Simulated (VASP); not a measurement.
# SrMg3 (P-6m2) in VASP: single point with PBEsol+D4

Aim: the single point of SrMg3 with PBEsol+D4.

Everything below comes from runs of VASP 6.6.1. Logs are shortened: lines on timing, memory, paths and dates and some standing lists are left out, and cuts for length are marked.

### 1 The cell of the first run

It takes space group P-6m2 (No. 187, hexagonal). Conventional cell: a = 3.569 Å, b = 3.569 Å, c = 10.942 Å, α = 90.00°, β = 90.00°, γ = 120.00°. Within 4.7 Å of Sr (site symmetry -6m2) lie 6 Sr at 3.57 Å and 6 Mg at 3.62 Å. Mg (site symmetry -6m2) has 12 Mg at 3.24 to 3.57 Å within 4.3 Å. Within 4.3 Å of Mg (site symmetry 3m) lie 9 Mg at 3.24 to 3.57 Å and 3 Sr at 3.62 Å.

### 2 Single point, PBEsol+D4

INCAR

```
PREC     = Accurate       # precision mode
ENCUT    = 600            # plane-wave cutoff, eV
EDIFF    = 1E-6           # SCF threshold, eV
ISMEAR   = -1             # smearing method
SIGMA    = 0.01           # smearing width, eV
LREAL    = F              # projectors in reciprocal space
LASPH    = T              # aspherical terms in the spheres
NELM     = 120            # most SCF steps
ALGO     = Normal         # electronic algorithm
ISIF     = 2              # what is computed and relaxed
LWAVE    = F              # write WAVECAR
LCHARG   = T              # write CHGCAR
GGA      = PS             # functional
IVDW     = 13             # dispersion correction
LELF     = T              # ELF
LVHAR    = T            
NBANDS   = 16             # bands
GGA_COMPAT= F
```

KPOINTS

```
Automatic mesh
0
Gamma
  9 9 3
```

POSCAR

```
SrMg3
1.0
    3.5686820000      0.0000000000      0.0000000000
   -1.7843410000      3.0905692700      0.0000000000
    0.0000000000      0.0000000000     10.9423930000
Sr Mg
1 3
Direct
    0.6666666667      0.3333333333      0.5000000000
    0.6666666667      0.3333333333      0.0000000000
    0.0000000000      0.0000000000      0.2281800000
    0.0000000000      0.0000000000      0.7718200000
```

Potentials or basis: VASP PAW PBE potentials, release 64 (Sr_sv, Mg).

The run is started by

```
cat potpaw_PBE.64/Sr_sv/POTCAR potpaw_PBE.64/Mg/POTCAR > POTCAR
mpirun -np 1 vasp_std > vasp.out
```

OUTCAR:

```text
PREC = Accurate
   ENCUT = 600
   EDIFF = 1E-6
   ISMEAR = -1
   LREAL = F
   LASPH = T
   NELM = 120
   ISIF = 2
   GGA = PS
   IVDW = 13

 ion  position               nearest neighbor table
   1  0.667  0.333  0.500-   3 3.62   4 3.62   3 3.62   4 3.62   3 3.62   4 3.62
   2  0.667  0.333  0.000-   3 3.24   4 3.24   3 3.24   4 3.24   3 3.24   4 3.24
   3  0.000  0.000  0.228-   2 3.24   2 3.24   2 3.24   1 3.62   1 3.62   1 3.62
   4  0.000  0.000  0.772-   2 3.24   2 3.24   2 3.24   1 3.62   1 3.62   1 3.62

  LATTYP: Found a hexagonal cell.
 ALAT       =     3.5686820000
 C/A-ratio  =     3.0662280921

  Lattice vectors:

 A1 = (   3.5686820000,   0.0000000000,   0.0000000000)
 A2 = (  -1.7843410000,   3.0905692700,   0.0000000000)
 A3 = (   0.0000000000,   0.0000000000,  10.9423930000)

Analysis of symmetry for initial positions (statically):
=====================================================================
 Subroutine PRICEL returns:
 Original cell was already a primitive cell.

 Routine SETGRP: Setting up the symmetry group for a
 hexagonal supercell.

 Subroutine GETGRP returns: Found 12 space group operations
 (whereof 12 operations were pure point group operations)
 out of a pool of 24 trial point group operations.

The static configuration has the point symmetry D_3h.

Analysis of symmetry for dynamics (positions and initial velocities):
=====================================================================
 Subroutine PRICEL returns:
 Original cell was already a primitive cell.

 Routine SETGRP: Setting up the symmetry group for a
 hexagonal supercell.

 Subroutine GETGRP returns: Found 12 space group operations
 (whereof 12 operations were pure point group operations)
 out of a pool of 24 trial point group operations.

The dynamic configuration has the point symmetry D_3h.

 Subroutine INISYM returns: Found 12 space group operations
 (whereof 12 operations are pure point group operations),
 and found     1 'primitive' translations

----------------------------------------------------------------------------------------

                                     Primitive cell

  volume of cell :     120.6865

  direct lattice vectors                    reciprocal lattice vectors
     3.568682000  0.000000000  0.000000000     0.280215497  0.161782493  0.000000000
    -1.784341000  3.090569270  0.000000000     0.000000000  0.323564985  0.000000000
[... 90 lines left out ...]
   EDIFFG = 0.1E-04   stopping-criterion for IOM
   NSW    =      0    number of steps for IOM
   IBRION =     -1    ionic relax: 0-MD 1-quasi-New 2-CG
   NFREE  =      0    steps in history (QN), initial steepest desc. (CG)
   ISIF   =      2    stress and relaxation
   ISYM   =      2    0-nonsym 1-usesym 2-fastsym
   POTIM  = 0.5000    time-step for ionic-motion
   TEBEG  =    0.0;   TEEND  =   0.0 temperature during run
   PSTRESS=    0.0 pullay stress
   NELECT =      16.0000    total number of electrons
   NUPDOWN=      -1.0000    fix difference up-down
   EMIN   =  10.00;   EMAX   =-10.00  energy-range for DOS
   EFERMI =   0.00;   METHOD = LEGACY
   ISMEAR =    -1;   SIGMA  =   0.01  broadening in eV -4-tet -1-fermi 0-gaus
   EFERMI_NEDOS =   21; number of points for ismear=-14 and -15
   IALGO  =     38    algorithm
   IMIX   =      4    mixing-type and parameters
     AMIX     =   0.40;   BMIX     =  1.00
     AMIX_MAG =   1.60;   BMIX_MAG =  1.00
  volume/ion in A,a.u.               =      30.17       203.61
  Fermi-wavevector in a.u.,A,eV,Ry     =   0.834761  1.577469  9.480883  0.696825
  Thomas-Fermi vector in A             =   1.948206
   LORBIT       =      0    0 simple, 1 ext, 2 COOP (PROOUT), +10 PAW based schemes
   GGA     = PS    functional components
   LHFCALC =     F    Hartree Fock is set to
   AEXX    =    0.0000 exact exchange contribution
   IVDW    =    13    specifies the selected vdW correction
   LEPSILON=     F    determine dielectric tensor
   LRPA    =     F    only Hartree local field effects (RPA)
 non-spin polarized calculation
  energy-cutoff  :      600.00
  volume of cell :      120.69
 maximum number of plane-waves:      4047
 NGX is ok and might be reduce to    30
   NGX = 15   NGY = 15   NGZ = 43

 number of electron      16.0000000 magnetization

 Free energy of the ion-electron system (eV)
  ---------------------------------------------------
  ext. energy  EPLUGINS =         0.00000000
  ---------------------------------------------------
  free energy    TOTEN  =        -6.37499434 eV

  energy without entropy =       -6.37458987  energy(sigma->0) =       -6.37479210

 E-fermi :   1.9789     XC(G=0):  -8.1903

 val. band max:        1.9558936774   @ k =   0.3333   0.3333   0.3333
 cond. band min:       2.0279252246   @ k =   0.3333   0.1111   0.0000
 fundamental gap:      0.0720315472
 Fermi energy:         1.9788935262

 k-point     1 :       0.0000    0.0000    0.0000
  band No.  band energies     occupation
      1     -33.7655      2.00000
      2     -15.8013      2.00000
      3     -15.4621      2.00000
      4     -15.4621      2.00000
      5      -3.8215      2.00000
      6      -2.4480      2.00000
[... 433 lines left out ...]
      3     -16.0458      2.00000
      4     -15.6328      2.00000
      5       1.0909      2.00000
      6       1.2910      2.00000
[... 8 lines left out ...]
     15       4.4537      0.00000
     16       5.7875      0.00000

------------------------ aborting loop because EDIFF is reached ----------------------------------------

  DFT-D4 for vdW energy calculation

  Edisp (eV):   -0.29995

  FORCE on cell =-STRESS in cart. coord.  units (eV):
  Direction    XX          YY          ZZ          XY          YZ          ZX
  --------------------------------------------------------------------------------------
  -------------------------------------------------------------------------------------
  Total      -0.84107    -0.84107    -0.98024     0.00000    -0.00000     0.00000
  in kB     -11.16562   -11.16562   -13.01322     0.00000    -0.00000     0.00000
  external pressure =      -11.78 kB  Pullay stress =        0.00 kB

 VOLUME and BASIS-vectors are now :
 -----------------------------------------------------------------------------
  energy-cutoff  :      600.00
  volume of cell :      120.69
      direct lattice vectors                 reciprocal lattice vectors
     3.568682000  0.000000000  0.000000000     0.280215497  0.161782493  0.000000000
    -1.784341000  3.090569270  0.000000000     0.000000000  0.323564985  0.000000000
     0.000000000  0.000000000 10.942393000     0.000000000  0.000000000  0.091387688

 POSITION                                       TOTAL-FORCE (eV/Angst)
 -----------------------------------------------------------------------------------
      1.78434      1.03019      5.47120         0.000000     -0.000000      0.000000
      1.78434      1.03019      0.00000        -0.000000      0.000000      0.000000
      0.00000      0.00000      2.49684        -0.000000      0.000000     -0.033692
      0.00000      0.00000      8.44556        -0.000000      0.000000      0.033692
 -----------------------------------------------------------------------------------
    total drift:                               -0.000000      0.000000      0.000000

  FREE ENERGIE OF THE ION-ELECTRON SYSTEM (eV)
  ---------------------------------------------------
  free  energy   TOTEN  =        -6.6749440438 eV

  energy  without entropy=       -6.6745395734  energy(sigma->0) =       -6.67474181
```

Wall time 89 s (1 thread of Intel Xeon 8481C, shared host); peak memory 0.3 GiB.

Results:

* Free energy: -6.6749 eV
* Pressure: -1.2 GPa
* Largest force: 0.034 eV/Å
* Band gap on the k mesh: zero (bands 8 and 9 overlap by 0.86 eV)
* Dispersion energy per atom: -0.075 eV

Forces on the atoms (eV/Å):
```
Sr   0.000  0.000  0.000
Mg   0.000  0.000  0.000
Mg   0.000  0.000 -0.034
Mg   0.000  0.000  0.034
```

Caveat: the PAW data sets were made with another functional, which shifts forces and pressure a little.

The gap in the log of VASP goes by the Fermi energy; the results here count the filled bands.